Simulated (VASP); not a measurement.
# SrCd (Pm-3m) in VASP: relaxation of cell and atoms with PBEsol

Aim: the relaxation of cell and atoms of SrCd with PBEsol.

Program: VASP 6.6.1. These are calculated values, not measurements. Logs are shortened: lines on timing, memory, paths and dates and some standing lists are left out, and cuts for length are marked.

### 1 The cell of the first run

Symmetry: Pm-3m, No. 221, cubic system. The conventional cell has a = 4.003 Å, b = 4.003 Å, c = 4.003 Å, α = 90.00°, β = 90.00°, γ = 90.00°. Within 4.6 Å of Sr (site symmetry m-3m) lie 8 Cd at 3.47 Å and 6 Sr at 4.00 Å. Cd (site symmetry m-3m) has 8 Sr at 3.47 Å and 6 Cd at 4.00 Å within 4.6 Å.

### 2 Relaxation of cell and atoms, PBEsol

INCAR reads:

```
SYSTEM = SrCd
ALGO = Normal
EDIFF = 1E-6
EDIFFG = -0.002
ENCUT = 600
GGA = PS
IBRION = 2
ISIF = 3
ISMEAR = -1
LASPH = .TRUE.
LCHARG = .FALSE.
LREAL = .FALSE.
LWAVE = .FALSE.
NELM = 80
NSW = 100
PREC = Accurate
SIGMA = 0.1
```

KPOINTS reads:

```
k-points
0
G
  12 12 12
  0 0 0
```

POSCAR reads:

```
SrCd
1.0
    4.0030000000      0.0000000000      0.0000000000
    0.0000000000      4.0030000000      0.0000000000
    0.0000000000      0.0000000000      4.0030000000
Sr Cd
1 1
Direct
    0.5000000000      0.5000000000      0.5000000000
    0.0000000000      0.0000000000      0.0000000000
```

Potentials or basis: VASP PAW PBE potentials, release 64 (Sr_sv, Cd).

Launch:

```
$ cat potpaw_PBE.64/Sr_sv/POTCAR potpaw_PBE.64/Cd/POTCAR > POTCAR
$ mpirun -np 1 vasp_std > vasp.out
```

OUTCAR:

```text
SYSTEM = SrCd
   EDIFF = 1E-6
   EDIFFG = -0.002
   ENCUT = 600
   GGA = PS
   IBRION = 2
   ISIF = 3
   ISMEAR = -1
   LASPH = .TRUE.
   LREAL = .FALSE.
   NELM = 80
   NSW = 100
   PREC = Accurate

 ion  position               nearest neighbor table
   1  0.500  0.500  0.500-   2 3.47   2 3.47   2 3.47   2 3.47   2 3.47   2 3.47   2 3.47   2 3.47

   2  0.000  0.000  0.000-   1 3.47   1 3.47   1 3.47   1 3.47   1 3.47   1 3.47   1 3.47   1 3.47

  LATTYP: Found a simple cubic cell.
 ALAT       =     4.0030000000

  Lattice vectors:

 A1 = (   4.0030000000,   0.0000000000,   0.0000000000)
 A2 = (   0.0000000000,   4.0030000000,   0.0000000000)
 A3 = (   0.0000000000,   0.0000000000,   4.0030000000)

Analysis of symmetry for initial positions (statically):
=====================================================================
 Subroutine PRICEL returns:
 Original cell was already a primitive cell.

 Routine SETGRP: Setting up the symmetry group for a
 simple cubic supercell.

 Subroutine GETGRP returns: Found 48 space group operations
 (whereof 48 operations were pure point group operations)
 out of a pool of 48 trial point group operations.

The static configuration has the point symmetry O_h .

Analysis of symmetry for dynamics (positions and initial velocities):
=====================================================================
 Subroutine PRICEL returns:
 Original cell was already a primitive cell.

 Routine SETGRP: Setting up the symmetry group for a
 simple cubic supercell.

 Subroutine GETGRP returns: Found 48 space group operations
 (whereof 48 operations were pure point group operations)
 out of a pool of 48 trial point group operations.

The dynamic configuration has the point symmetry O_h .

 Subroutine INISYM returns: Found 48 space group operations
 (whereof 48 operations are pure point group operations),
 and found     1 'primitive' translations

----------------------------------------------------------------------------------------

                                     Primitive cell

  volume of cell :      64.1441

  direct lattice vectors                    reciprocal lattice vectors
     4.003000000  0.000000000  0.000000000     0.249812641  0.000000000  0.000000000
     0.000000000  4.003000000  0.000000000     0.000000000  0.249812641  0.000000000
     0.000000000  0.000000000  4.003000000     0.000000000  0.000000000  0.249812641

  length of vectors
     4.003000000  4.003000000  4.003000000     0.249812641  0.249812641  0.249812641

  position of ions in fractional coordinates (direct lattice)
     0.500000000  0.500000000  0.500000000
     0.000000000  0.000000000  0.000000000

  ion indices of the primitive-cell ions
   primitive index   ion index
                 1           1
                 2           2

----------------------------------------------------------------------------------------

 KPOINTS: k-points

Automatic generation of k-mesh.
 Grid dimensions read from file:
 generate k-points for:   12   12   12

 Generating k-lattice:

  Cartesian coordinates                     Fractional coordinates (reciprocal lattice)
     0.020817720  0.000000000  0.000000000     0.083333333  0.000000000  0.000000000
     0.000000000  0.020817720  0.000000000     0.000000000  0.083333333  0.000000000
     0.000000000  0.000000000  0.020817720     0.000000000  0.000000000  0.083333333

  Length of vectors
     0.020817720  0.020817720  0.020817720

  Shift w.r.t. Gamma in fractional coordinates (k-lattice)
     0.000000000  0.000000000  0.000000000

 Subroutine IBZKPT returns following result:
 ===========================================

 Found     84 irreducible k-points:

 Following reciprocal coordinates:
            Coordinates               Weight
  0.000000  0.000000  0.000000      1.000000
  0.083333  0.000000  0.000000      6.000000
  0.166667  0.000000  0.000000      6.000000
  0.250000  0.000000  0.000000      6.000000
  0.333333  0.000000  0.000000      6.000000
  0.416667  0.000000  0.000000      6.000000
[... 16 lines left out ...]
  0.333333  0.333333  0.000000     12.000000
  0.416667  0.333333  0.000000     24.000000
 [... further k-points ...]
   k-points           NKPTS =     84   k-points in BZ     NKDIM =     84   number of bands    NBANDS=     15
   number of dos      NEDOS =    301   number of ions     NIONS =      2
   total plane-waves  NPLWV =  32768
   dimension x,y,z NGX =    32 NGY =   32 NGZ =   32
   dimension x,y,z NGXF=    64 NGYF=   64 NGZF=   64
   ions per type =               1   1
   NGX,Y,Z   is equivalent  to a cutoff of  13.29, 13.29, 13.29 a.u.
   NGXF,Y,Z  is equivalent  to a cutoff of  26.58, 26.58, 26.58 a.u.
 SYSTEM =  SrCd
   PREC   = accura    normal or accurate (medium, high low for compatibility)
   ISTART =      0    job   : 0-new  1-cont  2-samecut
   ICHARG =      2    charge: 1-file 2-atom 10-const
   ISPIN  =      1    spin polarized calculation?
   LNONCOLLINEAR =      F non collinear calculations
   LSORBIT =      F    spin-orbit coupling
   LASPH  =      T    aspherical Exc in radial PAW
   ENCUT  =  600.0 eV  44.10 Ry    6.64 a.u.   7.99  7.99  7.99*2*pi/ulx,y,z
   NELM   =     80;   NELMIN=  2; NELMDL= -5     # of ELM steps
   EDIFF  = 0.1E-05   stopping-criterion for ELM
   LREAL  =      F    real-space projection
   EDIFFG = -.2E-02   stopping-criterion for IOM
   NSW    =    100    number of steps for IOM
   IBRION =      2    ionic relax: 0-MD 1-quasi-New 2-CG
   NFREE  =      1    steps in history (QN), initial steepest desc. (CG)
   ISIF   =      3    stress and relaxation
   ISYM   =      2    0-nonsym 1-usesym 2-fastsym
   POTIM  = 0.5000    time-step for ionic-motion
   TEBEG  =    0.0;   TEEND  =   0.0 temperature during run
   PSTRESS=    0.0 pullay stress
   NELECT =      22.0000    total number of electrons
   NUPDOWN=      -1.0000    fix difference up-down
   EMIN   =  10.00;   EMAX   =-10.00  energy-range for DOS
   EFERMI =   0.00;   METHOD = LEGACY
   ISMEAR =    -1;   SIGMA  =   0.10  broadening in eV -4-tet -1-fermi 0-gaus
   EFERMI_NEDOS =   21; number of points for ismear=-14 and -15
   IALGO  =     38    algorithm
   IMIX   =      4    mixing-type and parameters
     AMIX     =   0.40;   BMIX     =  1.00
     AMIX_MAG =   1.60;   BMIX_MAG =  1.00
  volume/ion in A,a.u.               =      32.07       216.43
  Fermi-wavevector in a.u.,A,eV,Ry     =   1.145944  2.165521 17.867009  1.313188
  Thomas-Fermi vector in A             =   2.282631
   LORBIT       =      0    0 simple, 1 ext, 2 COOP (PROOUT), +10 PAW based schemes
   GGA     = PS    functional components
   LHFCALC =     F    Hartree Fock is set to
   AEXX    =    0.0000 exact exchange contribution
   IVDW    =     0    specifies the selected vdW correction
   LEPSILON=     F    determine dielectric tensor
   LRPA    =     F    only Hartree local field effects (RPA)
 conjugate gradient relaxation of ions
 non-spin polarized calculation
  energy-cutoff  :      600.00
  volume of cell :       64.14
 maximum number of plane-waves:      2184
 NGX is ok and might be reduce to    32
   NGX = 15   NGY = 15   NGZ = 15

--------------------------------------- Ionic step        1  -------------------------------------------

 number of electron      22.0000010 magnetization

 Free energy of the ion-electron system (eV)
  ---------------------------------------------------
  ext. energy  EPLUGINS =         0.00000000
  ---------------------------------------------------
  free energy    TOTEN  =        -3.69830656 eV

  energy without entropy =       -3.64858104  energy(sigma->0) =       -3.67344380

------------------------ aborting loop because EDIFF is reached ----------------------------------------

  FORCE on cell =-STRESS in cart. coord.  units (eV):
  Direction    XX          YY          ZZ          XY          YZ          ZX
  --------------------------------------------------------------------------------------
  -------------------------------------------------------------------------------------
  Total       -0.1777849     -0.1777849     -0.1777849      0.0000000     -0.0000000      0.0000000
  in kB       -4.4406723     -4.4406723     -4.4406723      0.0000000     -0.0000000      0.0000000
  external PRESSURE =      -4.4406723 kB  Pullay stress =       0.0000000 kB
[... 57 lines left out ...]
  energy  without entropy=       -3.6506478469  energy(sigma->0) =       -3.67518873

--------------------------------------- Ionic step        3  -------------------------------------------

 number of electron      22.0000012 magnetization

 Free energy of the ion-electron system (eV)
  ---------------------------------------------------
  ext. energy  EPLUGINS =         0.00000000
  ---------------------------------------------------
  free energy    TOTEN  =        -3.69980498 eV

  energy without entropy =       -3.65090328  energy(sigma->0) =       -3.67535413

 E-fermi :   2.2333     XC(G=0):  -9.3554

 val. band max:        2.2313552227   @ k =   0.2500   0.0833   0.0833
 cond. band min:       2.2420135162   @ k =   0.4167   0.4167   0.0833
 fundamental gap:      0.0106582935
 Fermi energy:         2.2333213946

 k-point     1 :       0.0000    0.0000    0.0000
  band No.  band energies     occupation
      1     -33.4135      2.00000
      2     -15.3719      2.00000
      3     -15.3719      2.00000
      4     -15.3719      2.00000
      5      -6.4048      2.00000
      6      -6.4048      2.00000
      7      -6.2458      2.00000
      8      -6.2458      2.00000
      9      -6.2458      2.00000
     10      -3.6520      2.00000
     11       3.5619      0.00000
     12       3.5619      0.00000
     13       6.3039      0.00000
     14       6.3039      0.00000
     15       6.3039      0.00000
[... 397 lines left out ...]
 k-point    24 :       0.4167    0.3333    0.0000
  band No.  band energies     occupation
      1     -33.3916      2.00000
      2     -15.5727      2.00000
      3     -15.5243      2.00000
      4     -15.3360      2.00000
      5      -6.3711      2.00000
      6      -6.3236      2.00000
      7      -6.3026      2.00000
      8      -6.2897      2.00000
      9      -6.1579      2.00000
     10      -1.2320      2.00000
     11       1.4125      1.99946
     12       2.6092      0.04554
     13       4.2447      0.00000
     14       5.5111      0.00000
     15       6.3687      0.00000

 [... further k-points ...]

------------------------ aborting loop because EDIFF is reached ----------------------------------------

  FORCE on cell =-STRESS in cart. coord.  units (eV):
  Direction    XX          YY          ZZ          XY          YZ          ZX
  --------------------------------------------------------------------------------------
  -------------------------------------------------------------------------------------
  Total       -0.0017140     -0.0017140     -0.0017140     -0.0000000      0.0000000     -0.0000000
  in kB       -0.0435214     -0.0435214     -0.0435214     -0.0000000      0.0000000     -0.0000000
  external PRESSURE =      -0.0435214 kB  Pullay stress =       0.0000000 kB
[... 17 lines left out ...]
  FREE ENERGIE OF THE ION-ELECTRON SYSTEM (eV)
  ---------------------------------------------------
  free  energy   TOTEN  =        -3.6998049761 eV

  energy  without entropy=       -3.6509032789  energy(sigma->0) =       -3.67535413

 reached required accuracy - stopping structural energy minimisation
```

It took 46 s on 1 thread of Intel Xeon 6975P-C (Granite Rapids), shared host; peak memory 0.26 GiB.

What came out:

```
Free energy                           : -3.6998 eV
Relaxed volume                        : 31.55 Å³/atom
Relaxed cell                          : a = 3.981 Å, b = 3.981 Å, c = 3.981 Å, α = 90.00°, β = 90.00°, γ = 90.00°
Space group after relaxing (to 0.1 Å) : Pm-3m (No. 221)
Energy gained by relaxing             : 0.7 meV/atom
Ionic steps                           : 3
Pressure after relaxing               : 0.0 GPa
Band gap on the k mesh                : zero (bands 11 and 12 overlap by 2.16 eV)
```

Step by step:
| step | energy change (eV) | largest force (eV/Å) | pressure (GPa) | volume (Å³) |
| --- | --- | --- | --- | --- |
| 1 | 0.0000 | 0.0000 | -0.44 | 64.14 |
| 2 | -0.0014 | 0.0000 | -0.10 | 63.32 |
| 3 | -0.0015 | 0.0000 | 0.00 | 63.10 |

Final structure:
```
CELL_PARAMETERS angstrom
3.98114 0.00000 0.00000
0.00000 3.98114 0.00000
0.00000 0.00000 3.98114
ATOMIC_POSITIONS crystal
Sr 0.50000 0.50000 0.50000
Cd 0.00000 0.00000 0.00000
```

Caveat: the PAW data sets were made with another functional, which shifts forces and pressure a little.
